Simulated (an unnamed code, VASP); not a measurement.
# PbF4: VASP beside the unnamed code

One calculation is typed for both programs; each brings its own data sets. How far apart do they land? Of the first pair: The structure shown is the end of the unnamed-code relaxation below.

Main program and level: unnamed code; plane waves, with VASP 6.6.1 beside it; PBE.

**1. The starting structure**

The cell holds 5 atoms: 1 Pb and 4 F. Cell: a = 4.385 Å, b = 6.202 Å, c = 31.447 Å, α = 90.0°, β = 90.0°, γ = 45.0°. Vacuum lies along c. The height across the vacuum is the one that the program set for its solve, not the one typed.

**2. The unnamed code: relaxation, PBE**

The unnamed code runs on its default PAW (the set named soft_2) files.

This run makes the geometry at which the two programs are then compared.

Contents of input.yaml:

```yaml
crystal:
  lattice:
    - [4.11952316, 0.0, 0.0]
    - [4.11952316, 4.11952316, 0.0]
    - [0.0, 0.0, 19.75882]
  atoms:
    - { symbol: Pb, position: [0.0, 0.0, 0.5] }
    - { symbol: F, position: [0.5, 0.5, 0.5] }
    - { symbol: F, position: [0.5, 0.0, 0.5] }
    - { symbol: F, position: [0.0, 0.0, 0.59675033] }
    - { symbol: F, position: [0.0, 0.0, 0.40324967] }
  periodic: [true, true, false]
kpoints:
  mp_grid: { grid: [9, 9, 1] }
scf:
  occupations: { method: fermi_dirac, width: 0.05 }
hamiltonian:
  xc: pbe
  pseudopotentials: { kind: paw }
output:
  forces: true
  stress: true
relax:
  f_tol: 0.02
  max_steps: 50
  cell: {}
```

Launch:

```
$ dft run input.yaml --threads 4 --pin off --max-ram 8192MiB --backend cpu --events-out ev --progress --plain --runs-dir out
```

Numbers of over 12 decimals in the logs are rounded to 6 here.

Output:

```text
Warning: crystal.periodic: the lattice vector that does not repeat stood 0.000° off the slab's normal, 19.759 Å along it as the deck builds it. The run solves the slab on a vector along the normal, 31.447 Å long, with every atom where it was (on the deck's vector they left 15.94 Å outside them, and the widest stretch free of ions among them is 1.91 Å). A fractional position that the run reports is one of the run's ce [...]
crystal.periodic: the lattice vector that does not repeat stood 0.000° off the slab's normal, 19.759 Å along it as the deck builds it. The run solves the slab on a vector along the normal, 31.447 Å long, with every atom where it was (on the deck's vector they left 15.94 Å outside them, and the widest stretch free of ions among them is 1.91 Å). A fractional position that the run reports is one of the run's cell, which [...]
Engine: dft, x86_64-unknown-linux-gnu
Pseudopotentials: kind: paw
Pseudopotential: Pb, paw, valence charge 14, recommended cutoff 420 eV (normal), Pb.paw
Pseudopotential: F, paw, valence charge 7, recommended cutoff 420 eV (normal), F.paw
Functional definition: PBE
  parameter kappa = 0.804
  parameter beta = 0.066725
  exchange = pbe_x(kappa = kappa, mu = beta*pi^2/3)
  correlation = pbe_c(beta = beta)
Crystal: 5 atoms, lattice volume = 533.665 Å³
Basis set: ecut = 420 eV, 10385 PW (Γ), exchange–correlation on 60×80×432 points (8 copies of the dense FFT grid, shifted against one another)
Bands: 26, of which v1, the nominal top of the filled ones, is band 21 counted from 1 (20 counted from 0)
Symmetry: 16 space group operations
Space group: P4/mmm (ITA 123), of the structure as read, at distance tolerance 8.1e-5 Å
k-points: 15 of 81
Non-local potential: Pb, projectors of the file, l = 0: 2, l = 1: 2, l = 2: 2, l = 3: 2
Non-local potential: F, projectors of the file, l = 0: 2, l = 1: 2, l = 2: 1
PAW form: soft (Blöchl's): semilocal exchange-correlation on the pseudo side does not see the compensation charge
PAW one-centre angular grid: Pb, 590 points (default); XC on 64 Gauss nodes
PAW one-centre angular grid: F, 110 points (default); XC on 64 Gauss nodes
Initial density: superposition of atomic densities (neutral atoms: chi_scale 0, normalization atom), corrected by the library's trained network
Initial wavefunctions: pseudopotential atomic-orbital guess
Functional: x = pbe(κ = 0.804, μ = 0.219515), c = pbe(β = 0.066725)
SCF iter   1: F=—  HF=-15137.250605 eV  |F-HF|=—  |Δ(HF+E_count)|=         —  Δρ=1.49e-3  dr2=5.26e-3  ethr=1.77e-3  ⟨swp⟩=11.3  Hψ=2786  notcnv=0
[...]
SCF iter   2: F=—  HF=-15137.860256 eV  |F-HF|=—  |Δ(HF+E_count)|=   5.70e-4  Δρ=7.33e-4  dr2=2.04e-3  ethr=8.29e-6  ⟨swp⟩=2.1  Hψ=699  notcnv=0
SCF iter   3: F=—  HF=-15137.859892 eV  |F-HF|=—  |Δ(HF+E_count)|=   3.64e-4  Δρ=1.74e-4  dr2=2.53e-4  ethr=4.85e-6  ⟨swp⟩=2.0  Hψ=559  notcnv=0
SCF iter   4: F=—  HF=-15137.859907 eV  |F-HF|=—  |Δ(HF+E_count)|=   1.50e-5  Δρ=8.05e-5  dr2=2.89e-5  ethr=6.01e-7  ⟨swp⟩=2.3  Hψ=620  notcnv=0
SCF iter   5: F=—  HF=-15137.859905 eV  |F-HF|=—  |Δ(HF+E_count)|=   1.61e-6  Δρ=2.63e-5  dr2=1.94e-6  ethr=6.89e-8  ⟨swp⟩=2.6  Hψ=688  notcnv=0
SCF iter   6: F=-15137.859906 eV  HF=-15137.859906 eV  |F-HF|=3.50e-8  |Δ(HF+E_count)|=   1.04e-6  Δρ=3.83e-6  dr2=4.53e-8  ethr=1.19e-9  ⟨swp⟩=6.4  Hψ=1751  notcnv=0
SCF 6 converged in 6 iterations: F = -15137.859906 eV  dr2 = 4.53e-8
relax step   6: F+E_penalty+E_count = -15137.85990627 eV  Δ(F+E_penalty+E_count) = -4.533e-3 eV  max|allowed force component| = 6.183e-3 eV/Å  Δτ_max = 0.0005 Å  P = +0.204 N/m  Ω = 601.984 Å³  energy of the carried Pulay correction = -5.252e-3 eV  fix = [c, alpha, beta]  reactions: c +0.000 N/m  (6 SCF iters, dr2 threshold 5.00e-7 eV, accepted)
[...]
relax step   7: F+E_penalty+E_count = -15137.85840606 eV  Δ(F+E_penalty+E_count) = +1.500e-3 eV  max|allowed force component| = 2.172e-2 eV/Å  Δτ_max = 0.0018 Å  P = -0.026 N/m  Ω = 605.144 Å³  energy of the carried Pulay correction = -7.277e-3 eV  fix = [c, alpha, beta]  reactions: c -0.000 N/m  (6 SCF iters, dr2 threshold 5.44e-8 eV, accepted)
[...]
relax step   8: F+E_penalty+E_count = -15137.85870133 eV  Δ(F+E_penalty+E_count) = -2.953e-4 eV  max|allowed force component| = 6.356e-4 eV/Å  Δτ_max = 0.0011 Å  P = +0.000 N/m  Ω = 604.747 Å³  energy of the carried Pulay correction = -7.017e-3 eV  fix = [c, alpha, beta]  reactions: c +0.000 N/m  (5 SCF iters, dr2 threshold 2.95e-8 eV, accepted)
[...]
relax step   9: F+E_penalty+E_count = -15137.86614011 eV  Δ(F+E_penalty+E_count) = -7.439e-3 eV  max|allowed force component| = 1.473e-3 eV/Å  Δτ_max = 0.0000 Å  P = +0.040 N/m  Ω = 604.747 Å³  fix = [c, alpha, beta]  reactions: c +0.000 N/m  stress off target by 4.01e-2 N/m on what of the cell is left free  SCF on the basis re-selected at this cell (its energy is not comparable with the rows above)  (8 SCF iters)
basis re-selected at this cell: Δ(F+E_penalty+E_count) = -7.439e-3 eV, ΔP = +0.040 N/m vs the last step (what re-selecting the basis moved, of the pressure what is left beyond the Pulay correction that the steps carried, after the strain that the cell walked since its last selection, with what the two solves' SCF thresholds leave and, on support functions, any second-order correction that the steps lacked; it is no m [...]
SCF converged after 8 iterations
Free energy (F): -15137.866140 eV
Harris-Foulkes:  -15137.866140 eV  (|F-HF|=7.37e-10)
Internal energy: -15137.866140 eV  (E = F + TS)
E sigma→0 (E₀):  -15137.866140 eV
Fermi energy:    -9.124147 eV
--- Per-component energies (eV) ---
  E_band       = -771.734285
  E_kinetic    = 1110.605411
  E_local      = -58350.816280  (includes V_loc(G=0)·N_el)
  E_nonlocal   = 649.476904
  E_hartree    = 28484.462174
  E_xc         = -531.775505
  E_vxc        = -531.632770  (∫ρ·V_xc dr)
  E_paw        = -11219.910870  (= ΣΔE_a)
  E_vpaw       = -618.300057  (= ΣTr[D̂ρ^β])
  E_aug_tail   = 0.008178  (compensation charges beyond the density's cutoff)
  E_ewald      = 24720.083848
  E_smearing   = -0.000000  (= −TS)
  E_closure    = -0.000000  (closes the sum)
  Σ components = -15137.866140   (vs F -15137.866140, Δ=0.00e0)
--- Forces (eV/Å), atoms counted from 1 ---
  atom   1  Pb     0.00000000    -0.00000000     0.00000000
  atom   2  F      0.00000000     0.00000000     0.00000000
  atom   3  F     -0.00000000     0.00000000     0.00000000
  atom   4  F     -0.00000000     0.00000000     0.00147350
  atom   5  F     -0.00000000     0.00000000    -0.00147350
  max |Σ_I F_I| component: 1.23e-28 eV/Å
--- 2D stress c σ (N/m, compression-positive) ---
        0.040057       0.000000       0.000000
        0.000000       0.040057       0.000000
        0.000000       0.000000       0.000000
  P = ½ c Tr σ = 0.0401 N/m
--- Relaxed structure (7 steps of the walk, 7 accepted, 2 SCFs on fresh bases) ---
  F+E_penalty+E_count = -15137.86614011 eV   max|allowed force component| = 1.473e-3 eV/Å   (the final SCF, on the basis selected at the relaxed cell)
  cell:  # Å, volume = 604.7466 Å³
    - [4.385300, 0, 0.0]
    - [4.385300, 4.385300, 0.0]
    - [0.0, 0.0, 31.446689]
  atoms:
    - { symbol: Pb, position: [0, 0, 0.314164] }
    - { symbol: F, position: [0.500000, 0.500000, 0.314164] }
    - { symbol: F, position: [0.500000, 0, 0.314164] }
    - { symbol: F, position: [0, 0, 0.377122] }
    - { symbol: F, position: [0, 0, 0.251206] }
```

Elapsed: 23 s, on 4 threads of Intel Xeon Platinum 8488C (Sapphire Rapids), shared host; peak memory 1.1 GiB.

The column dr2 measures how far the density is from self-consistency, as an energy; F and HF (Harris–Foulkes) agree once it is small.

**3. VASP: single point, PBE, pair 1**

The same cell, functional, mesh and smearing now go to VASP, with its own data sets.

Lines of VASP's logs that name or quote its potential files are left out.

Contents of INCAR:

```
SYSTEM = PbF4
PREC = Accurate
ENCUT = 520
EDIFF = 1E-06
NELM = 120
ISMEAR = -1
SIGMA = 0.05
LREAL = .FALSE.
ALGO = Normal
GGA = PE
NBANDS = 27
LORBIT = 11
LWAVE = .FALSE.
LCHARG = .FALSE.
ISIF = 2
LDIPOL = .TRUE.
IDIPOL = 3
DIPOL = 0.5 0.5 0.314
LVHAR = .TRUE.
LASPH = .TRUE.
GGA_COMPAT = .FALSE.
EFERMI = MIDGAP
NELMDL = -8
KPAR = 2
```

Contents of POSCAR:

```
PbF4
1.0
    4.3852995065      0.0000000000      0.0000000000
    4.3852995065      4.3852995065      0.0000000000
    0.0000000000      0.0000000000     31.4466894216
Pb F
1 4
Direct
    0.0000000000      0.0000000000      0.3141637540
    0.5000000000      0.5000000000      0.3141637540
    0.5000000000      0.0000000000      0.3141637540
    0.0000000000      0.0000000000      0.3771216392
    0.0000000000      0.0000000000      0.2512058688
```

Contents of KPOINTS:

```
Automatic mesh
0
Gamma
9 9 1
0 0 0
```

Potentials, in the order of the species: Pb_d and F (PBE family, release 64).

Launch:

```
$ mpirun -np 2 vasp_std
```

Output:

```text
[banner, memory and clock lines left out]
running    2 mpi-ranks, on    1 nodes
 distrk:  each k-point on    1 cores,    2 groups
 distr:  one band on    1 cores,    1 groups

 POSCAR found type information on POSCAR PbF
 POSCAR found :  2 types and       5 ions
 LDA part: xc-table for (Slater+PW92), standard interpolation
 POSCAR, INCAR and KPOINTS ok, starting setup
 FFT: planning ... GRIDC
 FFT: planning ... GRID_SOFT
 FFT: planning ... GRID
 WAVECAR not read
 entering main loop
       N       E                     dE             d eps       ncg     rms          rms(c)
DAV:   1     0.460845938716E+03    0.46085E+03   -0.16101E+04   994   0.112E+03
DAV:   2     0.664574669894E+02   -0.39439E+03   -0.38646E+03  1141   0.312E+02
DAV:   3    -0.197488869024E+02   -0.86206E+02   -0.85481E+02   932   0.163E+02
DAV:   4    -0.230418415230E+02   -0.32930E+01   -0.32850E+01  1129   0.449E+01
DAV:   5    -0.230953863846E+02   -0.53545E-01   -0.53518E-01   949   0.465E+00
DAV:   6    -0.230979579690E+02   -0.25716E-02   -0.25715E-02  1221   0.112E+00
DAV:   7    -0.230979852395E+02   -0.27271E-04   -0.27270E-04   933   0.813E-02
DAV:   8    -0.230979857943E+02   -0.55480E-06   -0.55454E-06   893   0.132E-02    0.102E+01
DAV:   9    -0.200447259071E+02    0.30533E+01   -0.12486E+01  1173   0.396E+01    0.422E+00
DAV:  10    -0.199642136486E+02    0.80512E-01   -0.63124E-01   857   0.573E+00    0.249E+00
DAV:  11    -0.199037107562E+02    0.60503E-01   -0.15551E-01  1252   0.392E+00    0.426E-01
DAV:  12    -0.199044762158E+02   -0.76546E-03   -0.14044E-02  1243   0.106E+00    0.177E-01
DAV:  13    -0.199061429302E+02   -0.16667E-02   -0.37806E-03  1066   0.441E-01    0.997E-02
DAV:  14    -0.199065371726E+02   -0.39424E-03   -0.65090E-04  1119   0.225E-01    0.250E-02
[...]
DAV:  18    -0.199075595887E+02   -0.53431E-04   -0.11950E-05  1029   0.206E-02    0.513E-03
DAV:  19    -0.199076221197E+02   -0.62531E-04   -0.36956E-06   835   0.168E-02    0.166E-03
DAV:  20    -0.199076514992E+02   -0.29379E-04   -0.91601E-07   721   0.784E-03    0.126E-03
DAV:  21    -0.199076625646E+02   -0.11065E-04   -0.34060E-07   719   0.355E-03    0.436E-04
DAV:  22    -0.199076697824E+02   -0.72178E-05   -0.13014E-07   606   0.200E-03    0.167E-04
DAV:  23    -0.199076717982E+02   -0.20159E-05   -0.51631E-08   692   0.135E-03    0.911E-05
DAV:  24    -0.199076728016E+02   -0.10034E-05   -0.22152E-08   674   0.102E-03    0.444E-05
DAV:  25    -0.199076729047E+02   -0.10309E-06   -0.28243E-09   730   0.662E-04
   1 F= -.19907673E+02 E0= -.19907673E+02  d E =-.159684E-10
```

From OUTCAR (step 3):

```text
ion  position               nearest neighbor table
   1  0.000  0.000  0.314-   4 1.98   5 1.98   3 2.19   2 2.19   2 2.19   3 2.19
   2  0.500  0.500  0.314-   1 2.19   1 2.19
   3  0.500  0.000  0.314-   1 2.19   1 2.19
   4  0.000  0.000  0.377-   1 1.98
   5  0.000  0.000  0.251-   1 1.98

  LATTYP: Found a simple tetragonal cell.
 ALAT       =     4.3852995065
 C/A-ratio  =     7.1709331084

 Subroutine GETGRP returns: Found 16 space group operations
 (whereof  8 operations were pure point group operations)

The static configuration has the point symmetry C_4v.
 The point group associated with its full space group is D_4h.

 Found     15 irreducible k-points:

   k-points           NKPTS =     15   k-points in BZ     NKDIM =     15   number of bands    NBANDS=     27

   dimension x,y,z NGX =    36 NGY =   48 NGZ =  240
   dimension x,y,z NGXF=    72 NGYF=   96 NGZF=  480

   ENCUT  =  520.0 eV  38.22 Ry    6.18 a.u.   8.15 11.53 58.47*2*pi/ulx,y,z

   NELECT =      42.0000    total number of electrons

 k-points in reciprocal lattice and weights: Automatic mesh
   0.00000000  0.00000000  0.00000000       0.012
   0.11111111  0.00000000  0.00000000       0.049
   0.22222222  0.00000000  0.00000000       0.049
   0.33333333  0.00000000  0.00000000       0.049
   0.44444444  0.00000000  0.00000000       0.049
   0.00000000  0.11111111  0.00000000       0.049
   0.22222222  0.11111111  0.00000000       0.099
   0.33333333  0.11111111  0.00000000       0.099
   0.44444444  0.11111111  0.00000000       0.099
[...]
0.44444444  0.33333333  0.00000000       0.099
   0.00000000  0.44444444  0.00000000       0.049

 dipolmoment           0.000000      0.000000     -0.000004 electrons x Angstroem

 average (electrostatic) potential at core
       1-103.7871       2 -85.8207       3 -85.8207       4 -85.4714       5 -85.4714

 E-fermi :  -8.0863

 k-point     1 :       0.0000    0.0000    0.0000
  band No.  band energies     occupation
    ...
     17     -10.1747      2.00000
     18      -9.6482      2.00000
     19      -9.6482      2.00000
     20      -9.5312      2.00000
     21      -9.5312      2.00000
     22      -6.8065      0.00000
     23      -0.0500      0.00000
     24       0.1004      0.00000
     25       1.1386      0.00000
     26       1.3303      0.00000
    ...

 k-point     2 :       0.1111    0.0000    0.0000
  band No.  band energies     occupation
    ...
     17     -10.2054      2.00000
     18      -9.6599      2.00000
     19      -9.6597      2.00000
     20      -9.5116      2.00000
     21      -9.5059      2.00000
     22      -6.6235      0.00000
     23       0.1161      0.00000
     24       0.2353      0.00000
     25       1.3131      0.00000
     26       1.5171      0.00000
    ...

 k-point     3 :       0.2222    0.0000    0.0000
  band No.  band energies     occupation
    ...
     17     -10.1042      2.00000
     18      -9.6930      2.00000
     19      -9.6842      2.00000
     20      -9.4622      2.00000
     21      -9.4502      2.00000
     22      -6.0628      0.00000
     23       0.3780      0.00000
     24       0.5842      0.00000
     25       1.0735      0.00000
     26       1.5396      0.00000
    ...

  Total        0.0111504      0.0111504      0.2949621      0.0000000      0.0000000      0.0000000
  in kB        0.0295413      0.0295413      0.7814538      0.0000000      0.0000000      0.0000000
  external PRESSURE =       0.2801788 kB  Pullay stress =       0.0000000 kB

  energy-cutoff  :      520.00
  volume of cell :      604.75
      direct lattice vectors                 reciprocal lattice vectors
     4.385299506  0.000000000  0.000000000     0.228034596 -0.228034596  0.000000000
     4.385299506  4.385299506  0.000000000     0.000000000  0.228034596  0.000000000
     0.000000000  0.000000000 31.446689422     0.000000000  0.000000000  0.031799850

 POSITION                                       TOTAL-FORCE (eV/Angst)
 -----------------------------------------------------------------------------------
      0.00000      0.00000      9.87941         0.000000     -0.000000     -0.000000
      4.38530      2.19265      9.87941         0.000000      0.000000     -0.000000
      2.19265      0.00000      9.87941        -0.000000      0.000000     -0.000000
      0.00000      0.00000     11.85923        -0.000000      0.000000      0.121067
      0.00000      0.00000      7.89959         0.000000      0.000000     -0.121067
 -----------------------------------------------------------------------------------
    total drift:                                0.000000     -0.000001     -0.000377

  FREE ENERGIE OF THE ION-ELECTRON SYSTEM (eV)
  ---------------------------------------------------
  free  energy   TOTEN  =       -19.9076729047 eV

  energy  without entropy=      -19.9076729047  energy(sigma->0) =      -19.90767290

 vacuum level on the upper side and lower side of the slab         1.147         1.147

 total charge
# of ion       s       p       d       tot
------------------------------------------
    1        1.001   0.684  10.033  11.717
    2        1.741   4.330   0.000   6.071
    3        1.741   4.330   0.000   6.071
    4        1.753   4.256   0.000   6.009
    5        1.753   4.256   0.000   6.009
--------------------------------------------------
tot          7.987  17.857  10.033  35.876

[... 3 further parts left out ...]
```

**4. Side by side**

Known differences besides the potentials themselves: the unnamed code cuts the interaction across the vacuum, VASP repeats the sheet with a dipole correction (LDIPOL); the cutoff is 420 eV in the unnamed code and 520 eV in VASP. Total energies have different zeros and are not compared.

The two programs side by side:

| quantity | unnamed code | VASP | difference |
| --- | --- | --- | --- |
| gap on the k mesh (eV) | 2.593 | 2.560 | +0.034 |

Forces (eV/Å; atoms numbered as in POSCAR):

| atom | unnamed code x, y, z | VASP x, y, z |
| --- | --- | --- |
| Pb1 | 0.000, 0.000, 0.000 | 0.000, 0.000, 0.000 |
| F2 | 0.000, 0.000, 0.000 | 0.000, 0.000, 0.000 |
| F3 | 0.000, 0.000, 0.000 | 0.000, 0.000, 0.000 |
| F4 | 0.000, 0.000, 0.001 | 0.000, 0.000, 0.121 |
| F5 | 0.000, 0.000, -0.001 | 0.000, 0.000, -0.121 |

The forces differ by 44 meV/Å r.m.s., where the r.m.s. force is 0.001 eV/Å in the unnamed code and 0.044 eV/Å in VASP: the atoms lie near their places of rest in the unnamed code, so a percentage would say little (all taken over all components). A gap on the mesh is an upper bound, since the band edges may lie between its points; neither run holds spin-orbit coupling, which can move the band edges of a compound of Pb. Where the cell holds vacuum, a pressure given here is an average over it and none of the material.

**5. The unnamed code: single point, PBE, pair 2**

With cell and atoms fixed, the geometry can't cause a difference; cores, projectors, grids and the points listed under the comparison can.

The cell is taken from a series of runs on this material, whose earlier steps may have relaxed, scaled, displaced or heated it; both programs get it as it stands.

Contents of input.yaml:

```yaml
crystal:
  lattice:
    - [4.2098875262, 0.0, 0.0]
    - [4.2098875262, 4.2098875262, 0.0]
    - [0.0, 0.0, 18.96]
  atoms:
    - { symbol: Pb, position: [0.0, 0.0, 0.5] }
    - { symbol: F, position: [0.5, 0.5, 0.5] }
    - { symbol: F, position: [0.5, 0.0, 0.5] }
    - { symbol: F, position: [0.0, 0.0, 0.6044207312] }
    - { symbol: F, position: [0.0, 0.0, 0.3955792688] }
kpoints:
  mp_grid: { grid: [9, 9, 1] }
scf:
  occupations: { method: fixed }
hamiltonian:
  xc: pbe
  pseudopotentials: { kind: paw }
output:
  optics:
    e_range: [0, 15]
    de: 0.05
    sigma: 0.15
    nscf_kmesh: { grid: [12, 12, 1] }
    bands: { spectra_wanted_up_to: 15 }
```

Launch:

```
$ dft run input.yaml --threads 4 --pin off --max-ram 8192MiB --backend cpu --events-out ev --progress --plain --runs-dir out
```

Output:

```text
[...]
Crystal: 5 atoms, lattice volume = 336.031 Å³
Basis set: ecut = 420 eV, 6507 PW (Γ)
Bands: 26, of which v1, the nominal top of the filled ones, is band 21 counted from 1 (20 counted from 0)
Symmetry: 16 space group operations
[...]
k-points: 15 of 81
[...]
--- Band table (eV; the first three rows and the last of 15) ---
  k-point 0: bands = [... 17 lower, -8.0289, -8.0289, -7.8868, -7.8868, -4.9913, 1.4665, 1.5856, 2.7637, ... 1 higher]
  k-point 1: bands = [... 17 lower, -8.0448, -8.0291, -7.8855, -7.8806, -4.8873, 1.5594, 1.6723, 2.8428, ... 1 higher]
  k-point 2: bands = [... 17 lower, -8.0846, -8.0296, -7.8819, -7.8641, -4.5591, 1.8335, 1.8433, 2.9618, ... 1 higher]
  k-point 14: bands = [... 17 lower, -8.2710, -8.0053, -7.8190, -7.8185, -2.1412, 1.3279, 1.3521, 3.2709, ... 1 higher]
[key lines of the parts left out:]
SCF converged after 9 iterations
Free energy (F): -15137.675200 eV
Fermi energy:    -7.818491 eV
```

Wall time 17 s (4 threads of Intel Xeon Platinum 8488C (Sapphire Rapids), shared host); peak memory 1.3 GiB.

(Continued in part 2 of 2.)

[Lines on the potential files, build, host, timing and source positions are cut from VASP's logs without a mark.]

[Logs are printed without paths, hosts, clocks, repeated set-up lines and the standing remarks that a program may print on its own settings, such as how far it seeks lower states.]

[Hosts, paths, dates, database ids (printed as entryN), source tags and the programs' standing remarks are cut or masked in the printed files.]

[VASP runs that did not converge can be left out without a line of their own.]
